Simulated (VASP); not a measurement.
# MgF2 (Sellaite) under strain, part 3 of 4

Aim: follow the gap and pressure of MgF2 (Sellaite) through compression, expansion and shear. All runs use LDA. Left out of this account: 1 further run (fields: a reference on another mesh). The start is a cell from a database of measured crystal structures.

VASP 6.6.1; LDA; plane waves and PAW (Mg, F).

So far, least gap on mesh and path (eV): step 2 (bands, cell as listed) 6.75; step 3 (cell volume +4.0 %) 6.49; step 4 (cell volume +8.0 %) 6.24.

## Step 5: Bands, sheared, principal strains -1.3, -0.2, +1.5 %

The cell is sheared at fixed volume, which lowers its symmetry.

INCAR

```
SYSTEM = MgF2
PREC = Accurate
ENCUT = 520
EDIFF = 1E-06
NELM = 100
ISMEAR = -1
SIGMA = 0.05
LREAL = .FALSE.
ALGO = Normal
GGA = CA
NBANDS = 32
LORBIT = 11
LWAVE = .FALSE.
LCHARG = .FALSE.
KPAR = 4
```

POSCAR

```
MgF2
1.0
    4.6241550000     -0.0012640000      0.0455820000
   -0.0012640000      4.6089350000     -0.0433120000
    0.0300790000     -0.0285810000      3.0637630000
Mg F
2 4
Direct
    0.0000000000      0.0000000000      0.0000000000
    0.5000000000      0.5000000000      0.5000000000
    0.3030000000      0.3030000000      0.0000000000
    0.1970000000      0.8030000000      0.5000000000
    0.6970000000      0.6970000000      0.0000000000
    0.8030000000      0.1970000000      0.5000000000
```

KPOINTS

```
Automatic mesh
0
Gamma
5 5 8
0 0 0
```

KPOINTS_OPT

```
Line mode
16
Line-mode
Reciprocal
  0.00000000  -0.50000000   0.00000000 X
  0.00000000   0.00000000   0.00000000 GAMMA

  0.00000000   0.00000000   0.00000000 GAMMA
  0.50000000   0.00000000   0.00000000 Y

  0.50000000  -0.50000000   0.00000000 L
  0.00000000   0.00000000   0.00000000 GAMMA

  0.00000000   0.00000000   0.00000000 GAMMA
  0.00000000   0.00000000   0.50000000 Z

  0.00000000  -0.50000000   0.50000000 N
  0.00000000   0.00000000   0.00000000 GAMMA

  0.00000000   0.00000000   0.00000000 GAMMA
  0.50000000   0.00000000   0.50000000 M

  0.50000000  -0.50000000   0.50000000 R
  0.00000000   0.00000000   0.00000000 GAMMA
```

The projector-augmented-wave data sets are Mg and F (LDA family, release 64).

The run is started by

```sh
$ mpirun -np 4 vasp_std
```

What it wrote:

```text
[... set-up lines as in an earlier step ...]
 entering main loop
       N       E                     dE             d eps       ncg     rms          rms(c)
DAV:   1     0.136477991390E+03    0.13648E+03   -0.17206E+04  6952   0.939E+02
DAV:   2    -0.317181165125E+02   -0.16820E+03   -0.16326E+03  7688   0.239E+02
DAV:   3    -0.375276951081E+02   -0.58096E+01   -0.57887E+01  7856   0.392E+01
DAV:   4    -0.375540379986E+02   -0.26343E-01   -0.26342E-01  6984   0.297E+00
DAV:   5    -0.375541598770E+02   -0.12188E-03   -0.12188E-03  7888   0.186E-01    0.948E+00
DAV:   6    -0.350880810988E+02    0.24661E+01   -0.57267E+00  7280   0.152E+01    0.287E+00
DAV:   7    -0.350357555237E+02    0.52326E-01   -0.62272E-02  7000   0.137E+00    0.179E+00
DAV:   8    -0.350061691624E+02    0.29586E-01   -0.38302E-02  7512   0.154E+00    0.230E-01
DAV:   9    -0.350058757754E+02    0.29339E-03   -0.39728E-04  7568   0.128E-01    0.133E-01
DAV:  10    -0.350058583362E+02    0.17439E-04   -0.18023E-04  7496   0.851E-02    0.175E-02
DAV:  11    -0.350058546254E+02    0.37108E-05   -0.11487E-05  7512   0.231E-02    0.447E-03
DAV:  12    -0.350058546181E+02    0.72882E-08   -0.16513E-07  4760   0.343E-03
   1 F= -.35005855E+02 E0= -.35005855E+02  d E =-.353255E-10
 Start KPOINTS_OPT (optional k-point list driver)
k-point batch [1-101\112]
       N       E                     dE             ncg
DAV:   1    -0.694223719125E+04   -0.59071E+05     6648
DAV:   2    -0.244104627062E+05   -0.17468E+05     7664
DAV:   3    -0.250829677530E+05   -0.67251E+03     7824
DAV:   4    -0.250860064443E+05   -0.30387E+01     7192
DAV:   5    -0.250860203825E+05   -0.13938E-01     7856
DAV:   6    -0.250860204610E+05   -0.78465E-04     7184
DAV:   7    -0.250860204615E+05   -0.49340E-06     6304
k-point batch [102-112\112]
       N       E                     dE             ncg
DAV:   1     0.476291490202E+05   -0.59666E+04      736
DAV:   2     0.457309672219E+05   -0.18982E+04      808
DAV:   3     0.456611649500E+05   -0.69802E+02      864
DAV:   4     0.456608506279E+05   -0.31432E+00      752
DAV:   5     0.456608491810E+05   -0.14469E-02      872
DAV:   6     0.456608491729E+05   -0.81439E-05      752
DAV:   7     0.456608491728E+05   -0.52481E-07      736
```

Run time: 25 s. Hardware: 4 MPI ranks of AMD EPYC 9R45, shared host; peak memory 1.4 GiB; 98 s of CPU time.

From OUTCAR (step 5):

```text
   k-points           NKPTS =    101   k-points in BZ     NKDIM =    101   number of bands    NBANDS=     32

   ENCUT  =  520.0 eV  38.22 Ry    6.18 a.u.   8.60  8.57  5.70*2*pi/ulx,y,z

   NELECT =      32.0000    total number of electrons

 E-fermi :  -0.5520

 k-point     1 :       0.0000    0.0000    0.0000
  band No.  band energies     occupation
    ...
     12      -2.8393      2.00000
     13      -2.3364      2.00000
     14      -1.9106      2.00000
     15      -1.8984      2.00000
     16      -1.5813      2.00000
     17       5.1573      0.00000
     18      10.2176      0.00000
     19      10.2231      0.00000
     20      11.6237      0.00000
     21      12.4441      0.00000
    ...

  Total       -2.4627054     -2.3926787     -2.7681132      0.0046976      0.4735506     -0.4959060
  in kB      -60.4386878    -58.7201218    -67.9338781      0.1152875     11.6216809    -12.1703173
  external PRESSURE =     -62.3642292 kB  Pullay stress =       0.0000000 kB

 POSITION                                       TOTAL-FORCE (eV/Angst)
 -----------------------------------------------------------------------------------
      0.00000      0.00000      0.00000        -0.000000     -0.000000      0.000000
      2.32648      2.28954      1.53302         0.000000     -0.000000      0.000000
      1.40074      1.39612      0.00069         0.038306      0.036179      0.002021
      0.92498      3.68644      1.50608        -0.029247      0.027177     -0.083881
      3.22216      3.21155      0.00158        -0.038306     -0.036179     -0.002021
      3.72799      0.89265      1.55995         0.029247     -0.027177      0.083881
 -----------------------------------------------------------------------------------
    total drift:                                0.000000     -0.000000     -0.000000

  FREE ENERGIE OF THE ION-ELECTRON SYSTEM (eV)
  ---------------------------------------------------
  free  energy   TOTEN  =       -35.0058546181 eV

  energy  without entropy=      -35.0058546181  energy(sigma->0) =      -35.00585462

[... 1 part as in an earlier step ...]

[... 14 further parts left out ...]
```

The path and its labels are those of the sheared lattice, so a letter need not mean the same point as in the unstrained cell.

This step gave:

```yaml
irreducible_k_points: 101
symmetry_operations: 2
free_energy_toten: -35.01 eV
fermi_energy: -0.552 eV
pressure: -6.236 GPa
least_gap_on_mesh_and_path: 6.738 eV
least_direct_gap_on_mesh_and_path: 6.739 eV
```

Electronic bands along the path, in eV, zero at the valence-band top; v1 is the highest filled band, c1 the lowest empty one:

```
          point     v4     v3     v2     v1     c1     c2     c3     c4
              X  -1.02  -1.01  -0.39  -0.39   9.15   9.15  13.03  13.03
0.47 of the way  -0.91  -0.84  -0.38  -0.17   7.59  10.77  12.24  13.37
              Γ  -0.76  -0.33  -0.32   0.00   6.74  11.80  11.80  13.20
0.53 of the way  -0.92  -0.83  -0.37  -0.17   7.58  10.76  12.23  13.38
              Y  -1.01  -1.01  -0.38  -0.38   9.14   9.14  13.03  13.03
      jump to L  -0.98  -0.98  -0.79  -0.79  10.85  10.86  10.90  10.91
0.53 of the way  -1.06  -0.88  -0.47  -0.25   7.98  11.29  11.35  13.32
              Γ  -0.76  -0.33  -0.32   0.00   6.74  11.80  11.80  13.20
0.47 of the way  -1.60  -0.51  -0.50  -0.28   8.20  12.89  12.90  13.56
              Z  -1.20  -1.20  -0.88  -0.88  11.43  11.44  14.41  14.45
      jump to N  -0.79  -0.72  -0.71  -0.63  12.33  12.35  12.96  13.11
0.47 of the way  -1.38  -0.61  -0.58  -0.34   9.14  12.06  13.55  13.88
              Γ  -0.76  -0.33  -0.32   0.00   6.74  11.80  11.80  13.20
0.47 of the way  -1.42  -0.56  -0.54  -0.28   8.67  12.01  13.20  13.85
              M  -0.80  -0.73  -0.71  -0.64  12.32  12.35  12.94  13.09
      jump to R  -0.64  -0.62  -0.49  -0.47  12.87  12.87  12.90  12.92
0.47 of the way  -1.19  -0.62  -0.59  -0.33   9.64  12.34  12.49  14.26
              Γ  -0.76  -0.33  -0.32   0.00   6.74  11.80  11.80  13.20
```

Of the projections kept (Mg, F), the largest for each band there; the rest of the weight can lie on other orbitals:

```
point      v4      v3      v2      v1       c1       c2       c3       c4
    X  F 0.98  F 0.98  F 1.00  F 1.00   F 0.62   F 0.62  Mg 0.66  Mg 0.65
    Γ  F 0.98  F 1.00  F 1.00  F 1.00  Mg 0.50  Mg 0.61  Mg 0.61  Mg 0.93
    Y  F 0.98  F 0.98  F 1.00  F 1.00   F 0.62   F 0.62  Mg 0.66  Mg 0.66
    L  F 0.98  F 0.98  F 0.99  F 0.99  Mg 0.50  Mg 0.50   F 0.78   F 0.78
    Γ  F 0.98  F 1.00  F 1.00  F 1.00  Mg 0.50  Mg 0.61  Mg 0.61  Mg 0.93
    Z  F 1.00  F 1.00  F 0.99  F 0.99   F 0.69   F 0.69   F 0.67   F 0.65
```

Force by atom:

```
atom  x (eV/Å)  y (eV/Å)  z (eV/Å)    size
 Mg1    0.0000    0.0000    0.0000  0.0000
 Mg2    0.0000    0.0000    0.0000  0.0000
  F3    0.0383    0.0362    0.0020  0.0527
  F4   -0.0292    0.0272   -0.0839  0.0929
  F5   -0.0383   -0.0362   -0.0020  0.0527
  F6    0.0292   -0.0272    0.0839  0.0929
```

The gap is 6.74 eV, direct at Γ. That is -0.01 eV from the cell as listed. The pressure is -6.24 GPa, and the symmetry operations fall from 16 to 2.

## Step 6: Bands, volume times 0.96

The cell is compressed evenly, with fractional positions held.

INCAR is that of step 5.

POSCAR: that of step 5 with these lines changed.

```diff
@@ -2,5 +2,5 @@
 1.0
-    4.6241550000     -0.0012640000      0.0455820000
-   -0.0012640000      4.6089350000     -0.0433120000
-    0.0300790000     -0.0285810000      3.0637630000
+    4.5624923375      0.0000000000      0.0000000000
+    0.0000000000      4.5624923375      0.0000000000
+    0.0000000000      0.0000000000      3.0107517003
 Mg F
```

KPOINTS is that of step 5.

KPOINTS_OPT

```
Line mode
16
Line-mode
Reciprocal
  0.00000000   0.00000000   0.00000000 GAMMA
  0.00000000   0.50000000   0.00000000 X

  0.00000000   0.50000000   0.00000000 X
  0.50000000   0.50000000   0.00000000 M

  0.50000000   0.50000000   0.00000000 M
  0.00000000   0.00000000   0.00000000 GAMMA

  0.00000000   0.00000000   0.00000000 GAMMA
  0.00000000   0.00000000   0.50000000 Z

  0.00000000   0.00000000   0.50000000 Z
  0.00000000   0.50000000   0.50000000 R

  0.00000000   0.50000000   0.50000000 R
  0.50000000   0.50000000   0.50000000 A

  0.50000000   0.50000000   0.50000000 A
  0.00000000   0.00000000   0.50000000 Z

  0.00000000   0.50000000   0.00000000 X
  0.00000000   0.50000000   0.50000000 R

  0.50000000   0.50000000   0.00000000 M
  0.50000000   0.50000000   0.50000000 A
```

The run is started by

```sh
$ mpirun -np 4 vasp_std
```

What it wrote:

```text
[... set-up lines as in an earlier step ...]
 entering main loop
       N       E                     dE             d eps       ncg     rms          rms(c)
DAV:   1     0.135157999377E+03    0.13516E+03   -0.17294E+04  2056   0.945E+02
DAV:   2    -0.319332342211E+02   -0.16709E+03   -0.16252E+03  2264   0.242E+02
DAV:   3    -0.375946219305E+02   -0.56614E+01   -0.56409E+01  2304   0.389E+01
DAV:   4    -0.376200089641E+02   -0.25387E-01   -0.25386E-01  2072   0.293E+00
DAV:   5    -0.376201258055E+02   -0.11684E-03   -0.11684E-03  2296   0.183E-01    0.953E+00
DAV:   6    -0.351555152154E+02    0.24646E+01   -0.56188E+00  2104   0.152E+01    0.281E+00
DAV:   7    -0.351063850920E+02    0.49130E-01   -0.65249E-02  2088   0.142E+00    0.178E+00
DAV:   8    -0.350790581845E+02    0.27327E-01   -0.34044E-02  2184   0.148E+00    0.226E-01
DAV:   9    -0.350787540788E+02    0.30411E-03   -0.41730E-04  2272   0.133E-01    0.122E-01
DAV:  10    -0.350787509581E+02    0.31207E-05   -0.14210E-04  2200   0.757E-02    0.182E-02
DAV:  11    -0.350787472046E+02    0.37535E-05   -0.12309E-05  2216   0.240E-02    0.429E-03
DAV:  12    -0.350787471667E+02    0.37909E-07   -0.17944E-07  1328   0.380E-03
   1 F= -.35078747E+02 E0= -.35078747E+02  d E =-.146302E-10
 Start KPOINTS_OPT (optional k-point list driver)
k-point batch [1-30\144]
       N       E                     dE             ncg
DAV:   1    -0.174993975053E+04   -0.14736E+05     1984
DAV:   2    -0.704149387088E+04   -0.52916E+04     2272
DAV:   3    -0.724013832291E+04   -0.19864E+03     2360
DAV:   4    -0.724105345207E+04   -0.91513E+00     2056
DAV:   5    -0.724105752010E+04   -0.40680E-02     2272
DAV:   6    -0.724105754219E+04   -0.22092E-04     2040
DAV:   7    -0.724105754235E+04   -0.15804E-06     1792
[...]
k-point batch [121-144\144]
       N       E                     dE             ncg
DAV:   1     0.224499797881E+04   -0.28793E+05     1616
DAV:   2    -0.171121613810E+04   -0.39562E+04     1888
DAV:   3    -0.185356608745E+04   -0.14235E+03     1832
DAV:   4    -0.185421222215E+04   -0.64613E+00     1640
DAV:   5    -0.185421518132E+04   -0.29592E-02     1808
DAV:   6    -0.185421519776E+04   -0.16445E-04     1584
DAV:   7    -0.185421519789E+04   -0.12894E-06     1400
```

The job ended after 17 s (4 MPI ranks; peak memory 0.77 GiB).

Parts of OUTCAR (step 6):

```text
   ENCUT  =  520.0 eV  38.22 Ry    6.18 a.u.   8.48  8.48  5.60*2*pi/ulx,y,z

   NELECT =      32.0000    total number of electrons

 E-fermi :  -0.2616

 k-point     1 :       0.0000    0.0000    0.0000
  band No.  band energies     occupation
    ...
     12      -2.6364      2.00000
     13      -2.0862      2.00000
     14      -1.6645      2.00000
     15      -1.6645      2.00000
     16      -1.3315      2.00000
     17       5.7104      0.00000
     18      10.7711      0.00000
     19      10.7711      0.00000
     20      12.1661      0.00000
     21      12.9710      0.00000
    ...

  Total       -0.8697205     -0.8697205     -0.6596156     -0.0000000      0.0000000      0.0000000
  in kB      -22.2336636    -22.2336636    -16.8625107     -0.0000000      0.0000000      0.0000000
  external PRESSURE =     -20.4432793 kB  Pullay stress =       0.0000000 kB

 POSITION                                       TOTAL-FORCE (eV/Angst)
 -----------------------------------------------------------------------------------
      0.00000      0.00000      0.00000         0.000000      0.000000      0.000000
      2.28125      2.28125      1.50538         0.000000      0.000000      0.000000
      1.38244      1.38244      0.00000        -0.012604     -0.012604      0.000000
      0.89881      3.66368      1.50538         0.012604     -0.012604      0.000000
      3.18006      3.18006      0.00000         0.012604      0.012604     -0.000000
      3.66368      0.89881      1.50538        -0.012604      0.012604      0.000000
 -----------------------------------------------------------------------------------
    total drift:                                0.000000     -0.000000     -0.000000

  FREE ENERGIE OF THE ION-ELECTRON SYSTEM (eV)
  ---------------------------------------------------
  free  energy   TOTEN  =       -35.0787471667 eV

  energy  without entropy=      -35.0787471667  energy(sigma->0) =      -35.07874717

[... 5 parts as in an earlier step ...]

[... 11 further parts left out ...]
```

Numbers from this step:

| Quantity | Value |
| --- | --- |
| irreducible k-points | 30 |
| symmetry operations | 16 |
| free energy (TOTEN) | -35.08 eV |
| Fermi energy | -0.2616 eV |
| pressure | -2.044 GPa |
| least gap on mesh and path | 7.042 eV |
| least direct gap on mesh and path | 7.042 eV |

Electronic bands along the path, in eV, zero at the valence-band top; v1 is the highest filled band, c1 the lowest empty one:

```
          point     v4     v3     v2     v1     c1     c2     c3     c4
              Γ  -0.75  -0.33  -0.33   0.00   7.04  12.10  12.10  13.50
0.47 of the way  -0.83  -0.83  -0.38  -0.14   7.72  11.30  12.44  13.67
              X  -1.03  -1.03  -0.41  -0.41   9.49   9.49  13.35  13.35
0.47 of the way  -1.12  -1.12  -0.54  -0.54   9.93   9.93  12.73  12.73
              M  -1.01  -1.01  -0.85  -0.85  11.20  11.20  11.30  11.30
0.53 of the way  -1.11  -0.90  -0.50  -0.26   8.31  11.66  11.67  13.65
              Γ  -0.75  -0.33  -0.33   0.00   7.04  12.10  12.10  13.50
0.47 of the way  -1.65  -0.53  -0.53  -0.29   8.53  13.23  13.23  13.91
              Z  -1.28  -1.28  -0.93  -0.93  11.82  11.82  14.80  14.80
0.47 of the way  -1.06  -1.06  -0.85  -0.85  12.06  12.06  14.45  14.45
              R  -0.79  -0.79  -0.72  -0.72  12.67  12.67  13.47  13.47
0.47 of the way  -0.78  -0.78  -0.62  -0.62  12.77  12.77  13.49  13.49
              A  -0.66  -0.66  -0.51  -0.51  13.11  13.11  13.37  13.37
0.47 of the way  -0.93  -0.81  -0.74  -0.73  12.28  12.49  13.92  14.51
              Z  -1.28  -1.28  -0.93  -0.93  11.82  11.82  14.80  14.80
      jump to X  -1.03  -1.03  -0.41  -0.41   9.49   9.49  13.35  13.35
0.53 of the way  -0.97  -0.97  -0.53  -0.53  10.80  10.80  14.54  14.54
              R  -0.79  -0.79  -0.72  -0.72  12.67  12.67  13.47  13.47
      jump to M  -1.01  -1.01  -0.85  -0.85  11.20  11.20  11.30  11.30
0.47 of the way  -0.77  -0.77  -0.69  -0.69  11.91  11.91  12.18  12.18
              A  -0.66  -0.66  -0.51  -0.51  13.11  13.11  13.37  13.37
```

Of the projections kept (Mg, F), the largest for each band there; the rest of the weight can lie on other orbitals:

```
point      v4      v3      v2      v1      c1       c2       c3       c4
    Γ  F 0.98  F 1.00  F 1.00  F 1.00  F 0.52  Mg 0.61  Mg 0.61  Mg 0.96
    X  F 0.98  F 0.98  F 1.00  F 1.00  F 0.63   F 0.63  Mg 0.65  Mg 0.65
    M  F 0.98  F 0.98  F 0.99  F 0.99  F 0.78   F 0.78  Mg 0.50  Mg 0.50
    Γ  F 0.98  F 1.00  F 1.00  F 1.00  F 0.52  Mg 0.61  Mg 0.61  Mg 0.96
    Z  F 1.00  F 1.00  F 0.99  F 0.99  F 0.70   F 0.70   F 0.67   F 0.67
    R  F 0.98  F 0.98  F 1.00  F 1.00  F 0.67   F 0.67   F 0.63   F 0.63
```

The gap is 7.04 eV, direct at Γ. That is +0.29 eV from the cell as listed. The pressure is -2.04 GPa.

[end of part 3 of 4]

[Lines on the potential files, build, host, timing and source positions are cut from VASP's logs without a mark.]

[Logs are printed without paths, hosts, clocks, repeated set-up lines and the standing remarks that a program may print on its own settings, such as how far it seeks lower states.]

[Hosts, paths, dates, database ids (printed as entryN), source tags and the programs' standing remarks are cut or masked in the printed files.]

[A measured line is paired with the nearest computed mode of its activity, which favours agreement.]

[In band tables of VASP the shares of atoms and orbitals are scaled to a sum of 1 inside the atoms' spheres.]
